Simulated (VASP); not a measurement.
# ThB2Os2 (P1) in VASP: further runs

Runs on ThB2Os2. Level: PBEsol. Tasks: single point.

Everything below comes from runs of VASP 6.6.1. Logs are shortened: lines on timing, memory, paths and dates and some standing lists are left out, and cuts for length are marked.

## 1. The cell of the first run

The typed cell holds 10 atoms: a = 6.749 Å, b = 5.998 Å, c = 5.581 Å, α = 71.20°, β = 57.27°, γ = 51.52°.

## 2. Single point, PBEsol

INCAR reads:

```
SYSTEM = ThB2Os2
ALGO     = Normal         ! electronic algorithm
EDIFF    = 1E-6           ! SCF threshold, eV
ENCUT    = 520            ! plane-wave cutoff, eV
GGA      = PS             ! functional
GGA_COMPAT= .False.      
ISIF     = 2              ! what is computed and relaxed
ISMEAR   = 0              ! smearing method
LASPH    = .True.         ! aspherical terms in the spheres
LCHARG   = .False.        ! write CHGCAR
LMAXMIX  = 6              ! l up to which the mixer works
LREAL    = .False.        ! projectors in reciprocal space
LWAVE    = .False.        ! write WAVECAR
NBANDS   = 45             ! bands
NELM     = 200            ! most SCF steps
PREC     = Accurate       ! precision mode
SIGMA    = 0.05           ! smearing width, eV
```

KPOINTS reads:

```
k-points
0
Gamma
  3 3 3
  0 0 0
```

POSCAR reads:

```
ThB2Os2
1.0
    0.0000000000      4.5128376873      5.0188125603
    3.2842241845      0.0000000000      5.0188125603
    3.2842241845      4.5128376873      0.0000000000
B Os Th
4 4 2
Direct
    0.3279370686      0.6654451190      0.3065750053
    0.6859596117      0.3018907892      0.6791954031
    0.5733015666      0.9493998509      0.5631445800
    0.9389804748      0.5472101152      0.9246620009
    0.6448369062      0.6375443190      0.3560413246
    0.3618855264      0.3661103802      0.6327465235
    0.6090276675      0.6121245326      0.8914945027
    0.8914835151      0.8883512352      0.6122366429
    0.0067347874     -0.0129749088      0.0078108277
    0.2361154421      0.2612681462      0.2495532551
```

Potentials or basis: VASP PAW PBE potentials, release 64 (B, Os, Th).

Launch:

```bash
cat potpaw_PBE.64/B/POTCAR potpaw_PBE.64/Os/POTCAR potpaw_PBE.64/Th/POTCAR > POTCAR
mpirun -np 1 vasp_std > vasp.out
```

OUTCAR:

```text
SYSTEM = ThB2Os2
   EDIFF = 1E-6
   ENCUT = 520
   GGA = PS
   ISIF = 2
   ISMEAR = 0
   LASPH = .True.
   LREAL = .False.
   NELM = 200
   PREC = Accurate

 ion  position               nearest neighbor table
   1  0.328  0.665  0.307-   7 2.01   6 2.10   8 2.12   5 2.20   9 2.80  10 2.99
   2  0.686  0.302  0.679-   8 1.99   6 2.12   7 2.17   5 2.21   9 2.93
   3  0.573  0.949  0.563-   6 2.01   8 2.10   5 2.18   7 2.23  10 2.94   9 2.96
   4  0.939  0.547  0.925-   6 2.06   5 2.09   7 2.11   8 2.20  10 2.81
   5  0.645  0.638  0.356-   4 2.09   3 2.18   1 2.20   2 2.21   6 2.78   7 2.79   7 2.83  10 2.91
                            10 3.08   9 3.57   9 3.59   9 3.59
   6  0.362  0.366  0.633-   3 2.01   4 2.06   1 2.10   2 2.12   8 2.77   5 2.78   8 2.83  10 3.01
                            10 3.03   9 3.53   9 3.56
   7  0.609  0.612  0.891-   1 2.01   4 2.11   2 2.17   3 2.23   5 2.79   8 2.80   5 2.83   9 2.95
                             9 3.08  10 3.54  10 3.59
   8  0.891  0.888  0.612-   2 1.99   3 2.10   1 2.12   4 2.20   6 2.77   7 2.80   6 2.83   9 2.96
                             9 3.02  10 3.55
   9  0.007  0.987  0.008-   1 2.80   2 2.93   7 2.95   3 2.96   8 2.96   8 3.02   7 3.08   6 3.53
                             6 3.56   5 3.57   5 3.59   5 3.59  10 3.64  10 3.71
  10  0.236  0.261  0.250-   4 2.81   5 2.91   3 2.94   1 2.99   6 3.01   6 3.03   5 3.08   7 3.54
                             8 3.55   7 3.59   9 3.64   9 3.71

  LATTYP: Found a face centered orthorhombic cell.
 ALAT       =     6.5684483690
 B/A-ratio  =     1.3740955044
 C/A-ratio  =     1.5281577256

  Lattice vectors:

 A1 = (   0.0000000000,   4.5128376873,   5.0188125603)
 A2 = (   3.2842241845,   0.0000000000,   5.0188125603)
 A3 = (   3.2842241845,   4.5128376873,   0.0000000000)

Analysis of symmetry for initial positions (statically):
=====================================================================
 Subroutine PRICEL returns:
 Original cell was already a primitive cell.

 Routine SETGRP: Setting up the symmetry group for a
 face centered orthorhombic supercell.

 Subroutine GETGRP returns: Found  1 space group operations
 (whereof  1 operations were pure point group operations)
 out of a pool of  8 trial point group operations.

The static configuration has the point symmetry C_1 .

Analysis of symmetry for dynamics (positions and initial velocities):
=====================================================================
 Subroutine PRICEL returns:
 Original cell was already a primitive cell.

 Routine SETGRP: Setting up the symmetry group for a
 face centered orthorhombic supercell.

 Subroutine GETGRP returns: Found  1 space group operations
 (whereof  1 operations were pure point group operations)
 out of a pool of  8 trial point group operations.

The dynamic configuration has the point symmetry C_1 .

 Subroutine INISYM returns: Found  1 space group operations
 (whereof  1 operations are pure point group operations),
 and found     1 'primitive' translations

----------------------------------------------------------------------------------------

                                     Primitive cell

  volume of cell :     148.7694

  direct lattice vectors                    reciprocal lattice vectors
     0.000000000  4.512837687  5.018812560    -0.152242957  0.110795033  0.099625159
     3.284224185  0.000000000  5.018812560     0.152242957 -0.110795033  0.099625159
     3.284224185  4.512837687  0.000000000     0.152242957  0.110795033 -0.099625159

  length of vectors
     6.749383935  5.997883628  5.581382668     0.213022603  0.213022603  0.213022603

  position of ions in fractional coordinates (direct lattice)
     0.327937069  0.665445119  0.306575005
     0.685959612  0.301890789  0.679195403
     0.573301567  0.949399851  0.563144580
     0.938980475  0.547210115  0.924662001
     0.644836906  0.637544319  0.356041325
     0.361885526  0.366110380  0.632746524
     0.609027668  0.612124533  0.891494503
     0.891483515  0.888351235  0.612236643
     0.006734787  0.987025091  0.007810828
     0.236115442  0.261268146  0.249553255

  ion indices of the primitive-cell ions
   primitive index   ion index
                 1           1
                 2           2
                 3           3
                 4           4
                 5           5
                 6           6
                 7           7
                 8           8
                 9           9
                10          10

----------------------------------------------------------------------------------------

 KPOINTS: k-points

Automatic generation of k-mesh.
 Grid dimensions read from file:
 generate k-points for:    3    3    3

 Generating k-lattice:

  Cartesian coordinates                     Fractional coordinates (reciprocal lattice)
    -0.050747652  0.036931678  0.033208386     0.333333333 -0.000000000 -0.000000000
     0.050747652 -0.036931678  0.033208386     0.000000000  0.333333333  0.000000000
     0.050747652  0.036931678 -0.033208386     0.000000000  0.000000000  0.333333333

  Length of vectors
     0.071007534  0.071007534  0.071007534

  Shift w.r.t. Gamma in fractional coordinates (k-lattice)
     0.000000000  0.000000000  0.000000000

 Subroutine IBZKPT returns following result:
 ===========================================

 Found     14 irreducible k-points:

 Following reciprocal coordinates:
            Coordinates               Weight
  0.000000  0.000000  0.000000      1.000000
  0.333333 -0.000000  0.000000      2.000000
 -0.333333 -0.333333 -0.333333      2.000000
  0.000000  0.000000  0.333333      2.000000
 -0.000000  0.333333  0.000000      2.000000
  0.333333  0.333333  0.000000      2.000000
 -0.333333  0.333333  0.000000      2.000000
  0.333333  0.333333 -0.333333      2.000000
  0.333333  0.000000  0.333333      2.000000
 -0.333333  0.000000  0.333333      2.000000
  0.333333 -0.333333  0.333333      2.000000
  0.000000  0.333333  0.333333      2.000000
 -0.333333  0.333333  0.333333      2.000000
  0.000000 -0.333333  0.333333      2.000000
   k-points           NKPTS =     14   k-points in BZ     NKDIM =     14   number of bands    NBANDS=     45
   number of dos      NEDOS =    301   number of ions     NIONS =     10
   total plane-waves  NPLWV = 100800
   dimension x,y,z NGX =    50 NGY =   48 NGZ =   42
   dimension x,y,z NGXF=   100 NGYF=   96 NGZF=   84
   ions per type =               4   4   2
   NGX,Y,Z   is equivalent  to a cutoff of  12.32, 13.30, 12.51 a.u.
   NGXF,Y,Z  is equivalent  to a cutoff of  24.63, 26.61, 25.02 a.u.
 SYSTEM =  ThB2Os2
   PREC   = accura    normal or accurate (medium, high low for compatibility)
   ISTART =      0    job   : 0-new  1-cont  2-samecut
   ICHARG =      2    charge: 1-file 2-atom 10-const
   ISPIN  =      1    spin polarized calculation?
   LNONCOLLINEAR =      F non collinear calculations
   LSORBIT =      F    spin-orbit coupling
   LASPH  =      T    aspherical Exc in radial PAW
   ENCUT  =  520.0 eV  38.22 Ry    6.18 a.u.  12.55 11.15 10.38*2*pi/ulx,y,z
   NELM   =    200;   NELMIN=  2; NELMDL= -5     # of ELM steps
   EDIFF  = 0.1E-05   stopping-criterion for ELM
   LREAL  =      F    real-space projection
   EDIFFG = 0.1E-04   stopping-criterion for IOM
   NSW    =      0    number of steps for IOM
   IBRION =     -1    ionic relax: 0-MD 1-quasi-New 2-CG
   NFREE  =      0    steps in history (QN), initial steepest desc. (CG)
   ISIF   =      2    stress and relaxation
   ISYM   =      2    0-nonsym 1-usesym 2-fastsym
   POTIM  = 0.5000    time-step for ionic-motion
   TEBEG  =    0.0;   TEEND  =   0.0 temperature during run
   PSTRESS=    0.0 pullay stress
   NELECT =      68.0000    total number of electrons
   NUPDOWN=      -1.0000    fix difference up-down
   EMIN   =  10.00;   EMAX   =-10.00  energy-range for DOS
   EFERMI =   0.00;   METHOD = LEGACY
   ISMEAR =     0;   SIGMA  =   0.05  broadening in eV -4-tet -1-fermi 0-gaus
   EFERMI_NEDOS =   21; number of points for ismear=-14 and -15
   IALGO  =     38    algorithm
   IMIX   =      4    mixing-type and parameters
     AMIX     =   0.40;   BMIX     =  1.00
     AMIX_MAG =   1.60;   BMIX_MAG =  1.00
  volume/ion in A,a.u.               =      14.88       100.39
  Fermi-wavevector in a.u.,A,eV,Ry     =   1.261072  2.383081 21.637389  1.590303
  Thomas-Fermi vector in A             =   2.394550
   LORBIT       =      0    0 simple, 1 ext, 2 COOP (PROOUT), +10 PAW based schemes
   GGA     = PS    functional components
   LHFCALC =     F    Hartree Fock is set to
   AEXX    =    0.0000 exact exchange contribution
   IVDW    =     0    specifies the selected vdW correction
   LEPSILON=     F    determine dielectric tensor
   LRPA    =     F    only Hartree local field effects (RPA)
 non-spin polarized calculation
 Gauss-broadening in eV      SIGMA  =   0.05
  energy-cutoff  :      520.00
  volume of cell :      148.77
 maximum number of plane-waves:      4027
 NGX is ok and might be reduce to    50
   NGX = 25   NGY = 23   NGZ = 21

 number of electron      68.0000000 magnetization

 Free energy of the ion-electron system (eV)
  ---------------------------------------------------
  ext. energy  EPLUGINS =         0.00000000
  ---------------------------------------------------
  free energy    TOTEN  =       -97.73348426 eV

  energy without entropy =      -97.72769367  energy(sigma->0) =      -97.73058896

 E-fermi :   7.7390     XC(G=0): -12.3302

 val. band max:        7.7117347933   @ k =   0.0000   0.0000   0.0000
 cond. band min:       7.7807187374   @ k =   0.3333   0.0000   0.3333
 fundamental gap:      0.0689839441
 Fermi energy:         7.7389823049

 k-point     1 :       0.0000    0.0000    0.0000
  band No.  band energies     occupation
      1     -31.5101      2.00000
      2     -31.4193      2.00000
      3      -9.9736      2.00000
      4      -9.8665      2.00000
      5      -9.6330      2.00000
      6      -9.4839      2.00000
[... 37 lines left out ...]
     44      10.6017      0.00000
     45      10.6586      0.00000
[... 583 lines left out ...]
      5      -9.6660      2.00000
      6      -9.5441      2.00000
[... 37 lines left out ...]
     44      10.3664      0.00000
     45      10.5703      0.00000

------------------------ aborting loop because EDIFF is reached ----------------------------------------

  FORCE on cell =-STRESS in cart. coord.  units (eV):
  Direction    XX          YY          ZZ          XY          YZ          ZX
  --------------------------------------------------------------------------------------
  -------------------------------------------------------------------------------------
  Total        2.8121320      2.3223231      1.9475323     -0.6588478     -0.0542975     -0.1650020
  in kB       30.2853646     25.0103481     20.9740240     -7.0954872     -0.5847591     -1.7769955
  external PRESSURE =      25.4232456 kB  Pullay stress =       0.0000000 kB

 VOLUME and BASIS-vectors are now :
 -----------------------------------------------------------------------------
  energy-cutoff  :      520.00
  volume of cell :      148.77
      direct lattice vectors                 reciprocal lattice vectors
     0.000000000  4.512837687  5.018812560    -0.152242957  0.110795033  0.099625159
     3.284224185  0.000000000  5.018812560     0.152242957 -0.110795033  0.099625159
     3.284224185  4.512837687  0.000000000     0.152242957  0.110795033 -0.099625159

 POSITION                                       TOTAL-FORCE (eV/Angst)
 -----------------------------------------------------------------------------------
      3.19233      2.86345      4.98560         1.041763     -0.007931     -0.048554
      3.22211      6.16072      4.95784         1.769684      0.066177      1.772201
      4.96754      5.12860      7.64215        -1.548682     -0.182617     -1.974931
      4.83396      8.41032      7.45891         0.487366      0.120985      0.363153
      3.26316      4.51680      6.43603         0.667431      0.112674     -0.214556
      3.28047      4.48861      3.65367         0.379186      0.376121      0.551976
      4.93822      6.77161      6.12873        -1.415559     -0.749996      0.555457
      4.92827      6.78605      8.93266        -1.149523      0.278849     -0.976218
      3.26726      0.06564      4.98749         0.170963     -0.686325      0.184935
      1.67765      2.19174      2.49628        -0.402628      0.672063     -0.213464
 -----------------------------------------------------------------------------------
    total drift:                                0.000052      0.000027      0.000074

  FREE ENERGIE OF THE ION-ELECTRON SYSTEM (eV)
  ---------------------------------------------------
  free  energy   TOTEN  =       -97.7334842580 eV

  energy  without entropy=      -97.7276936666  energy(sigma->0) =      -97.73058896
```

It took 1.9 min on 1 thread of AMD EPYC 9R45 (Zen 5), shared host; peak memory 0.32 GiB.

What came out:

```yaml
Free_energy: -97.7335 eV
Pressure: 2.5 GPa
Largest_force: 2.516 eV/Å
Band_gap_on_the_k_mesh: zero (band 34 reaches 7.78 eV, above the bottom of band 35 at 7.70 eV)
```

Forces on the atoms (eV/Å):
```
B    1.042 -0.008 -0.049
B    1.770  0.066  1.772
B   -1.549 -0.183 -1.975
B    0.487  0.121  0.363
Os   0.667  0.113 -0.215
Os   0.379  0.376  0.552
Os  -1.416 -0.750  0.555
Os  -1.150  0.279 -0.976
Th   0.171 -0.686  0.185
Th  -0.403  0.672 -0.213
```

Stress tensor (GPa, compression positive):
```
 3.03 -0.71 -0.18
-0.71  2.50 -0.06
-0.18 -0.06  2.10
```

Caveat: the k points lie up to 0.45 Å⁻¹ apart; the PAW data sets were made with another functional, which shifts forces and pressure a little; spin-orbit coupling is left out, which moves the levels of the heavy elements.

(Part 1 of 2 ends here.)
